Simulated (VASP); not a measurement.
# SmClO: what each functional gives, and what it costs, part 7 of 12

Aim: the band gap of SmClO at many levels of theory on one cell, with the cost of each. The start is a cell from a database of measured crystal structures.

VASP 6.6.1, plane waves and PAW; the level of theory is named at each step.

So far. Step 6 (Magnetic order: antiferromagnetic, q = (1/2, 1/2, 0)): The energy lies -0.1 meV an atom from the first pattern. The run ends antiferromagnetic with a largest moment of 4.92 μB, and the mesh shows a gap of 2.28 eV. Step 7 (The orders side by side): The session goes on in this state: ferromagnetic. It is not the lowest: another run lies 0.13 meV an atom lower. Differences this small don't decide the order on unrelaxed cells. The search used PBEsol + U; the runs below name their own level.

The database entry behind the starting cell differs from later determinations by our own check (rounded inner coordinates), so it need not match the best structure at ambient conditions.

## Step 8: Bands with LDA, k 4×4×2

This step: LDA, spin-polarised from a ferromagnetic start; plane waves and PAW (Sm, Cl, O) (VASP 6.6.1).

System of this step: SmClO. It takes space group P4/nmm (No. 129, tetragonal). Conventional cell: a = 3.982 Å, b = 3.982 Å, c = 6.721 Å, α = 90.00°, β = 90.00°, γ = 90.00°. Sm has 4 O at 2.30 Å and 6 Cl at 3.09 to 3.63 Å and 4 Sm at 3.63 Å nearest. Nearest to Cl lie 6 Sm at 3.09 to 3.63 Å. O has 4 Sm at 2.30 Å nearest. Farther neighbours and most contacts between anions are not listed.

Levels along the symmetry lines show where the bands peak and cross; KPOINTS_OPT computes them in the converged potential. LDA, the lowest rung, knows the local density alone.

The input, INCAR:

```
SYSTEM = SmClO
PREC = Accurate
ENCUT = 520
EDIFF = 1E-06
NELM = 150
ISMEAR = 0
SIGMA = 0.02
LREAL = .FALSE.
ALGO = Normal
GGA = CA
NBANDS = 54
ISPIN = 2
MAGMOM = 4.92 4.92 -0.02 -0.02 -0.05 -0.05
LASPH = .TRUE.
LMAXMIX = 6
AMIX = 0.2
BMIX = 1E-04
AMIX_MAG = 0.8
BMIX_MAG = 1E-04
LORBIT = 11
LWAVE = .FALSE.
LCHARG = .FALSE.
KPAR = 4
NCORE = 2
```

The input, POSCAR:

```
SmClO
1.0
    3.9820000000      0.0000000000      0.0000000000
    0.0000000000      3.9820000000      0.0000000000
    0.0000000000      0.0000000000      6.7210000000
Sm Cl O
2 2 2
Direct
    0.0000000000      0.5000000000      0.1700000000
    0.5000000000      0.0000000000      0.8300000000
    0.0000000000      0.5000000000      0.6300000000
    0.5000000000      0.0000000000      0.3700000000
    0.0000000000      0.0000000000      0.0000000000
    0.5000000000      0.5000000000      0.0000000000
```

The input, KPOINTS:

```
Automatic mesh
0
Gamma
4 4 2
0 0 0
```

The input, KPOINTS_OPT:

```
Line mode
16
Line-mode
Reciprocal
  0.00000000   0.00000000   0.00000000 GAMMA
  0.00000000   0.50000000   0.00000000 X

  0.00000000   0.50000000   0.00000000 X
  0.50000000   0.50000000   0.00000000 M

  0.50000000   0.50000000   0.00000000 M
  0.00000000   0.00000000   0.00000000 GAMMA

  0.00000000   0.00000000   0.00000000 GAMMA
  0.00000000   0.00000000   0.50000000 Z

  0.00000000   0.00000000   0.50000000 Z
  0.00000000   0.50000000   0.50000000 R

  0.00000000   0.50000000   0.50000000 R
  0.50000000   0.50000000   0.50000000 A

  0.50000000   0.50000000   0.50000000 A
  0.00000000   0.00000000   0.50000000 Z

  0.00000000   0.50000000   0.00000000 X
  0.00000000   0.50000000   0.50000000 R

  0.50000000   0.50000000   0.00000000 M
  0.50000000   0.50000000   0.50000000 A
```

The projector-augmented-wave data sets are Sm, Cl and O (PBE family, release 64).

Command:

```bash
$ mpirun -np 8 vasp_std
```

Log:

```text
[banner, memory and clock lines left out]
running    8 mpi-ranks, on    1 nodes
 distrk:  each k-point on    2 cores,    4 groups
 distr:  one band on    2 cores,    1 groups

 POSCAR found type information on POSCAR SmClO
 POSCAR found :  3 types and       6 ions
 [... a notice as in an earlier step ...]

 LDA part: xc-table for (Slater(with rela. corr.)+CA(PZ))
 , standard interpolation
 POSCAR, INCAR and KPOINTS ok, starting setup
 FFT: planning ... GRIDC
 FFT: planning ... GRID_SOFT
 FFT: planning ... GRID
 WAVECAR not read
 entering main loop
       N       E                     dE             d eps       ncg     rms          rms(c)
DAV:   1     0.505113677556E+03    0.50511E+03   -0.20113E+04  4194   0.439E+03
DAV:   2     0.626320831722E+02   -0.44248E+03   -0.36874E+03  4322   0.564E+02
DAV:   3    -0.425285978666E+02   -0.10516E+03   -0.98762E+02  3984   0.190E+02
DAV:   4    -0.538564319318E+02   -0.11328E+02   -0.11070E+02  4672   0.542E+01
DAV:   5    -0.556806172925E+02   -0.18242E+01   -0.17154E+01  5104   0.220E+01    0.545E+01
DAV:   6    -0.519642720787E+02    0.37163E+01   -0.11367E+01  4592   0.515E+01    0.566E+01
DAV:   7    -0.523801429791E+02   -0.41587E+00   -0.40485E+00  4400   0.994E+00    0.500E+01
DAV:   8    -0.524385728357E+02   -0.58430E-01   -0.53186E-01  4944   0.987E+00    0.328E+01
DAV:  10    -0.523658865881E+02    0.39111E+00   -0.10437E+00  4064   0.310E+01    0.187E+01
DAV:  11    -0.523402480914E+02    0.25638E-01   -0.92283E-02  4488   0.524E+00    0.149E+01
DAV:  12    -0.523605689648E+02   -0.20321E-01   -0.64492E-02  4208   0.771E+00    0.963E+00
DAV:  13    -0.523298598205E+02    0.30709E-01   -0.35412E-02  4504   0.474E+00    0.445E+00
DAV:  14    -0.523274431014E+02    0.24167E-02   -0.17915E-02  4616   0.963E-01    0.256E+00
DAV:  15    -0.523249462658E+02    0.24968E-02   -0.29035E-03  5120   0.503E-01    0.204E+00
DAV:  16    -0.523239200073E+02    0.10263E-02   -0.15116E-03  4856   0.715E-01    0.148E+00
DAV:  17    -0.523260029225E+02   -0.20829E-02   -0.12960E-03  4888   0.468E-01    0.144E+00
DAV:  18    -0.523266972055E+02   -0.69428E-03   -0.40230E-04  4712   0.476E-01    0.145E+00
DAV:  19    -0.523269206789E+02   -0.22347E-03   -0.25208E-04  4824   0.256E-01    0.126E+00
DAV:  20    -0.523269646261E+02   -0.43947E-04   -0.23596E-04  4776   0.191E-01    0.107E+00
DAV:  21    -0.523268672438E+02    0.97382E-04   -0.28057E-04  4460   0.264E-01    0.799E-01
DAV:  22    -0.523268420068E+02    0.25237E-04   -0.13453E-04  4708   0.250E-01    0.195E-01
DAV:  23    -0.523268676602E+02   -0.25653E-04   -0.12141E-04  4630   0.144E-01    0.175E-01
DAV:  24    -0.523268664525E+02    0.12076E-05   -0.50001E-06  3502   0.226E-02    0.130E-01
DAV:  25    -0.523268619882E+02    0.44643E-05   -0.46449E-06  2598   0.448E-02    0.859E-02
DAV:  26    -0.523268615970E+02    0.39119E-06   -0.28131E-06  2536   0.354E-02
   1 F= -.52326862E+02 E0= -.52324351E+02  d E =-.502160E-02  mag=    10.0000
 Start KPOINTS_OPT (optional k-point list driver)
k-point batch [1-12\144]
       N       E                     dE             ncg
DAV:   1     0.188397246076E+04   -0.41356E+04     4218
DAV:   2    -0.305758913392E+04   -0.49416E+04     4158
DAV:   3    -0.428740555363E+04   -0.12298E+04     3838
DAV:   4    -0.444447900395E+04   -0.15707E+03     4546
DAV:   5    -0.446740557869E+04   -0.22927E+02     5056
DAV:   6    -0.447046364673E+04   -0.30581E+01     5008
DAV:   7    -0.447066338003E+04   -0.19973E+00     4864
DAV:   8    -0.447068512789E+04   -0.21748E-01     4912
DAV:   9    -0.447068642972E+04   -0.13018E-02     4896
DAV:  10    -0.447068660118E+04   -0.17147E-03     4808
DAV:  11    -0.447068661344E+04   -0.12255E-04     3072
DAV:  12    -0.447068661534E+04   -0.18986E-05     2408
DAV:  13    -0.447068661562E+04   -0.28046E-06     1752
[...]
k-point batch [133-144\144]
       N       E                     dE             ncg
DAV:   1     0.179050713347E+04   -0.23119E+05     4218
DAV:   2    -0.314262803793E+04   -0.49331E+04     4342
DAV:   3    -0.430319349037E+04   -0.11606E+04     3900
DAV:   4    -0.445239134513E+04   -0.14920E+03     4544
DAV:   5    -0.447763031196E+04   -0.25239E+02     5096
DAV:   6    -0.448068414516E+04   -0.30538E+01     5032
DAV:   7    -0.448089545714E+04   -0.21131E+00     4984
DAV:   8    -0.448091481710E+04   -0.19360E-01     4944
DAV:   9    -0.448091615203E+04   -0.13349E-02     4960
DAV:  10    -0.448091631585E+04   -0.16383E-03     4896
DAV:  11    -0.448091632789E+04   -0.12035E-04     3392
DAV:  12    -0.448091632986E+04   -0.19720E-05     2760
DAV:  13    -0.448091633011E+04   -0.25204E-06     2072
```

It took 2.1 min on 8 MPI ranks of Intel Xeon 6975P-C (Granite Rapids), shared host; peak memory 2.5 GiB; 15 min of CPU time.

OUTCAR, selected parts (step 8):

```text
   k-points           NKPTS =     12   k-points in BZ     NKDIM =     12   number of bands    NBANDS=     54

   NELECT =      58.0000    total number of electrons

 E-fermi :   2.9382

 spin component 1
 k-point     1 :       0.0000    0.0000    0.0000
  band No.  band energies     occupation
    ...
     32       2.7328      1.00000
     33       2.7328      1.00000
     34       2.7580      1.00000
     35       2.8866      0.99987
     36       2.9173      0.93026
     37       3.1397      0.00000
     38       3.1397      0.00000
     39       7.0302      0.00000
     40       7.1675      0.00000
     41       7.2697      0.00000
    ...

 k-point     2 :       0.2500    0.0000    0.0000
  band No.  band energies     occupation
    ...
     31       2.7377      1.00000
     32       2.8065      1.00000
     33       2.8273      1.00000
     34       2.8734      1.00000
     35       2.9370      0.53250
     36       2.9501      0.19959
     37       3.0259      0.00000
     38       3.1723      0.00000
     39       7.5266      0.00000
     40       7.8280      0.00000
    ...

  Total       -4.1109372     -4.1109372     -3.1977074      0.0000000     -0.0000000      0.0000000
  in kB      -61.8037777    -61.8037777    -48.0742919      0.0000000     -0.0000000      0.0000000
  external PRESSURE =     -57.2272824 kB  Pullay stress =       0.0000000 kB

 POSITION                                       TOTAL-FORCE (eV/Angst)
 -----------------------------------------------------------------------------------
      0.00000      1.99100      1.14257        -0.000000      0.000000     -0.031301
      1.99100      0.00000      5.57843         0.000000      0.000000      0.031301
      0.00000      1.99100      4.23423         0.000000      0.000000      0.064714
      1.99100      0.00000      2.48677         0.000000      0.000000     -0.064714
      0.00000      0.00000      0.00000         0.000000      0.000000      0.000000
      1.99100      1.99100      0.00000         0.000000     -0.000000      0.000000
 -----------------------------------------------------------------------------------
    total drift:                                0.000000      0.000000      0.000000

  FREE ENERGIE OF THE ION-ELECTRON SYSTEM (eV)
  ---------------------------------------------------
  free  energy   TOTEN  =       -52.3268615970 eV

  energy  without entropy=      -52.3218399929  energy(sigma->0) =      -52.32435079

 magnetization (x)
# of ion       s       p       d       f       tot
--------------------------------------------------
    1       -0.011  -0.068   0.046   5.090   5.057
    2       -0.011  -0.068   0.046   5.090   5.057
    3       -0.000  -0.038   0.000   0.000  -0.038
    4       -0.000  -0.038   0.000   0.000  -0.038
    5       -0.005  -0.165   0.000   0.000  -0.170
    6       -0.005  -0.165   0.000   0.000  -0.170
--------------------------------------------------
tot         -0.032  -0.543   0.091  10.179   9.696

[... 7 parts as in an earlier step ...]

[... 14 further parts left out ...]
```

The magnetic order comes from the search above, where another run lay slightly lower; longer or canted patterns were not tried. Experiment finds antiferromagnetic order in this phase (below 7.1 K, arxiv:2401.06741), so this ferromagnetic run describes another state. The k-mesh is coarse for a metal. Without U or exact exchange the f electrons of Sm come out too delocalised, which can shrink the cell and pin f bands at the Fermi level. Spin-orbit coupling is off here; with elements this heavy it splits and shifts levels by tenths of an eV or more. The PAW data sets were made with PBE, a small mismatch for LDA. At this level the cell is under a tension of 5.7 GPa, so at these settings it is away from equilibrium. Oxides and halides of Sm are often magnetic insulators, and a metal at this level, without U or exact exchange, may be an artefact.

This step gave:

```yaml
electronic_steps: 26
electrons: 58
bands: 54
irreducible_k_points: 12
symmetry_operations: 16
free_energy_toten: -52.3269 eV
energy_at_zero_smearing: -52.3244 eV
fermi_energy: 2.938 eV
pressure: -5.723 GPa
metallic: yes
```

Spin up. The electronic bands at the labelled points (eV, zero at the Fermi level; # counts the bands kept):

```
          point    #19    #20    #21    #22    #23    #24   #25   #26
              Γ  -0.21  -0.20  -0.20  -0.18  -0.05  -0.02  0.20  0.20
0.47 of the way  -0.20  -0.14  -0.12  -0.07   0.00   0.00  0.10  0.23
              X  -0.16  -0.16  -0.03  -0.03   0.00   0.00  0.22  0.22
0.53 of the way  -0.14  -0.14  -0.02  -0.02   0.17   0.17  0.22  0.22
              M  -0.16  -0.16   0.03   0.03   0.17   0.17  0.27  0.27
0.47 of the way  -0.20  -0.08  -0.07   0.02   0.06   0.07  0.12  0.25
              Γ  -0.21  -0.20  -0.20  -0.18  -0.05  -0.02  0.20  0.20
0.53 of the way  -0.19  -0.19  -0.19  -0.18  -0.08   0.00  0.20  0.20
              Z  -0.19  -0.18  -0.17  -0.17  -0.09   0.02  0.21  0.21
0.53 of the way  -0.20  -0.11  -0.08  -0.07  -0.05   0.10  0.16  0.20
              R  -0.18  -0.18   0.02   0.02   0.03   0.03  0.21  0.21
0.47 of the way  -0.15  -0.15  -0.01  -0.01   0.10   0.10  0.21  0.21
              A  -0.16  -0.16   0.00   0.00   0.16   0.16  0.27  0.27
0.47 of the way  -0.20  -0.10  -0.09   0.00   0.04   0.06  0.18  0.26
              Z  -0.19  -0.18  -0.17  -0.17  -0.09   0.02  0.21  0.21
      jump to X  -0.16  -0.16  -0.03  -0.03   0.00   0.00  0.22  0.22
0.53 of the way  -0.17  -0.17   0.00   0.00   0.01   0.01  0.22  0.22
              R  -0.18  -0.18   0.02   0.02   0.03   0.03  0.21  0.21
      jump to M  -0.16  -0.16   0.03   0.03   0.17   0.17  0.27  0.27
0.47 of the way  -0.16  -0.16   0.02   0.02   0.17   0.17  0.27  0.27
              A  -0.16  -0.16   0.00   0.00   0.16   0.16  0.27  0.27
```

Of the projections kept (Sm, Cl, O), the largest for each band there; the rest of the weight can lie on other orbitals:

```
point      #19      #20      #21      #22      #23      #24      #25      #26
    Γ  Sm 1.00  Sm 0.99  Sm 0.99  Sm 1.00  Sm 0.98  Sm 0.98  Sm 0.87  Sm 0.87
    X  Sm 0.97  Sm 0.97  Sm 0.96  Sm 0.96  Sm 0.96  Sm 0.96  Sm 0.89  Sm 0.89
    M  Sm 1.00  Sm 1.00  Sm 0.96  Sm 0.96  Sm 0.85  Sm 0.85  Sm 0.90  Sm 0.90
    Γ  Sm 1.00  Sm 0.99  Sm 0.99  Sm 1.00  Sm 0.98  Sm 0.98  Sm 0.87  Sm 0.87
    Z  Sm 1.00  Sm 1.00  Sm 0.98  Sm 0.98  Sm 0.99  Sm 0.95  Sm 0.85  Sm 0.85
    R  Sm 0.99  Sm 0.99  Sm 0.93  Sm 0.93  Sm 0.93  Sm 0.93  Sm 0.89  Sm 0.89
```

Spin down. Electronic bands along the path, in eV, zero at the Fermi level; v1 is the highest filled band, c1 the lowest empty one:

| point | v4 | v3 | v2 | v1 | c1 | c2 | c3 | c4 |
| --- | --- | --- | --- | --- | --- | --- | --- | --- |
| Γ | -2.53 | -1.58 | -1.26 | -1.26 | 2.62 | 2.85 | 3.08 | 3.13 |
| 0.47 of the way | -2.13 | -1.95 | -1.78 | -1.57 | 2.82 | 2.95 | 3.10 | 3.13 |
| X | -2.39 | -2.39 | -1.92 | -1.92 | 3.00 | 3.00 | 3.14 | 3.14 |
| 0.53 of the way | -2.09 | -2.09 | -1.69 | -1.69 | 3.03 | 3.03 | 3.11 | 3.11 |
| M | -2.37 | -2.37 | -1.76 | -1.76 | 3.05 | 3.05 | 3.12 | 3.12 |
| 0.47 of the way | -2.08 | -1.95 | -1.88 | -1.60 | 2.94 | 3.08 | 3.09 | 3.10 |
| Γ | -2.53 | -1.58 | -1.26 | -1.26 | 2.62 | 2.85 | 3.08 | 3.13 |
| 0.53 of the way | -2.18 | -1.84 | -1.41 | -1.41 | 2.68 | 2.84 | 3.08 | 3.11 |
| Z | -1.76 | -1.76 | -1.73 | -1.73 | 2.74 | 2.81 | 3.09 | 3.10 |
| 0.53 of the way | -2.05 | -1.99 | -1.48 | -1.36 | 2.91 | 2.95 | 3.11 | 3.11 |
| R | -2.20 | -2.20 | -1.64 | -1.64 | 3.02 | 3.02 | 3.09 | 3.09 |
| 0.47 of the way | -2.28 | -2.28 | -1.76 | -1.76 | 3.03 | 3.03 | 3.07 | 3.07 |
| A | -2.11 | -2.11 | -2.08 | -2.08 | 3.05 | 3.05 | 3.08 | 3.08 |
| 0.47 of the way | -1.98 | -1.76 | -1.73 | -1.60 | 2.96 | 3.05 | 3.05 | 3.07 |
| Z | -1.76 | -1.76 | -1.73 | -1.73 | 2.74 | 2.81 | 3.09 | 3.10 |
| jump to X | -2.39 | -2.39 | -1.92 | -1.92 | 3.00 | 3.00 | 3.14 | 3.14 |
| 0.53 of the way | -2.28 | -2.28 | -1.75 | -1.75 | 3.01 | 3.01 | 3.11 | 3.11 |
| R | -2.20 | -2.20 | -1.64 | -1.64 | 3.02 | 3.02 | 3.09 | 3.09 |
| jump to M | -2.37 | -2.37 | -1.76 | -1.76 | 3.05 | 3.05 | 3.12 | 3.12 |
| 0.47 of the way | -2.33 | -2.33 | -1.86 | -1.86 | 3.05 | 3.05 | 3.10 | 3.10 |
| A | -2.11 | -2.11 | -2.08 | -2.08 | 3.05 | 3.05 | 3.08 | 3.08 |

Of the projections kept (Sm, Cl, O), the largest for each band there; the rest of the weight can lie on other orbitals:

```csv
point,v4,v3,v2,v1,c1,c2,c3,c4
Γ,O 0.55,Cl 0.68,Cl 0.59,Cl 0.59,Sm 1.00,Sm 1.00,Sm 1.00,Sm 1.00
X,Cl 0.75,Cl 0.75,Cl 0.58,Cl 0.58,Sm 1.00,Sm 1.00,Sm 0.98,Sm 0.98
M,O 0.85,O 0.85,O 0.54,O 0.54,Sm 1.00,Sm 1.00,Sm 0.99,Sm 0.99
Γ,O 0.55,Cl 0.68,Cl 0.59,Cl 0.59,Sm 1.00,Sm 1.00,Sm 1.00,Sm 1.00
Z,Cl 0.97,Cl 0.97,O 0.72,O 0.72,Sm 0.99,Sm 1.00,Sm 1.00,Sm 0.99
R,Cl 0.67,Cl 0.67,Cl 0.63,Cl 0.63,Sm 0.99,Sm 0.99,Sm 0.99,Sm 0.99
```

Spin moment in the PAW sphere by atom:

```csv
atom,spin moment in the PAW sphere (μB)
Sm1,5.06
Sm2,5.06
Cl3,-0.04
Cl4,-0.04
O5,-0.17
O6,-0.17
```

Force by atom:

| atom | x (eV/Å) | y (eV/Å) | z (eV/Å) | size |
| --- | --- | --- | --- | --- |
| Sm1 | 0.0000 | 0.0000 | -0.0313 | 0.0313 |
| Sm2 | 0.0000 | 0.0000 | 0.0313 | 0.0313 |
| Cl3 | 0.0000 | 0.0000 | 0.0647 | 0.0647 |
| Cl4 | 0.0000 | 0.0000 | -0.0647 | 0.0647 |
| O5 | 0.0000 | 0.0000 | 0.0000 | 0.0000 |
| O6 | 0.0000 | 0.0000 | 0.0000 | 0.0000 |

There is no gap at this level.

(Continued in part 8 of 12.)

[Lines on the potential files, build, host, timing and source positions are cut from VASP's logs without a mark.]

[Logs are printed without paths, hosts, clocks, repeated set-up lines and the standing remarks that a program may print on its own settings, such as how far it seeks lower states.]

[Hosts, paths, dates, database ids (printed as entryN), source tags and the programs' standing remarks are cut or masked in the printed files.]

[A measured line is paired with the nearest computed mode of its activity, which favours agreement.]

[In band tables of VASP the shares of atoms and orbitals are scaled to a sum of 1 inside the atoms' spheres.]
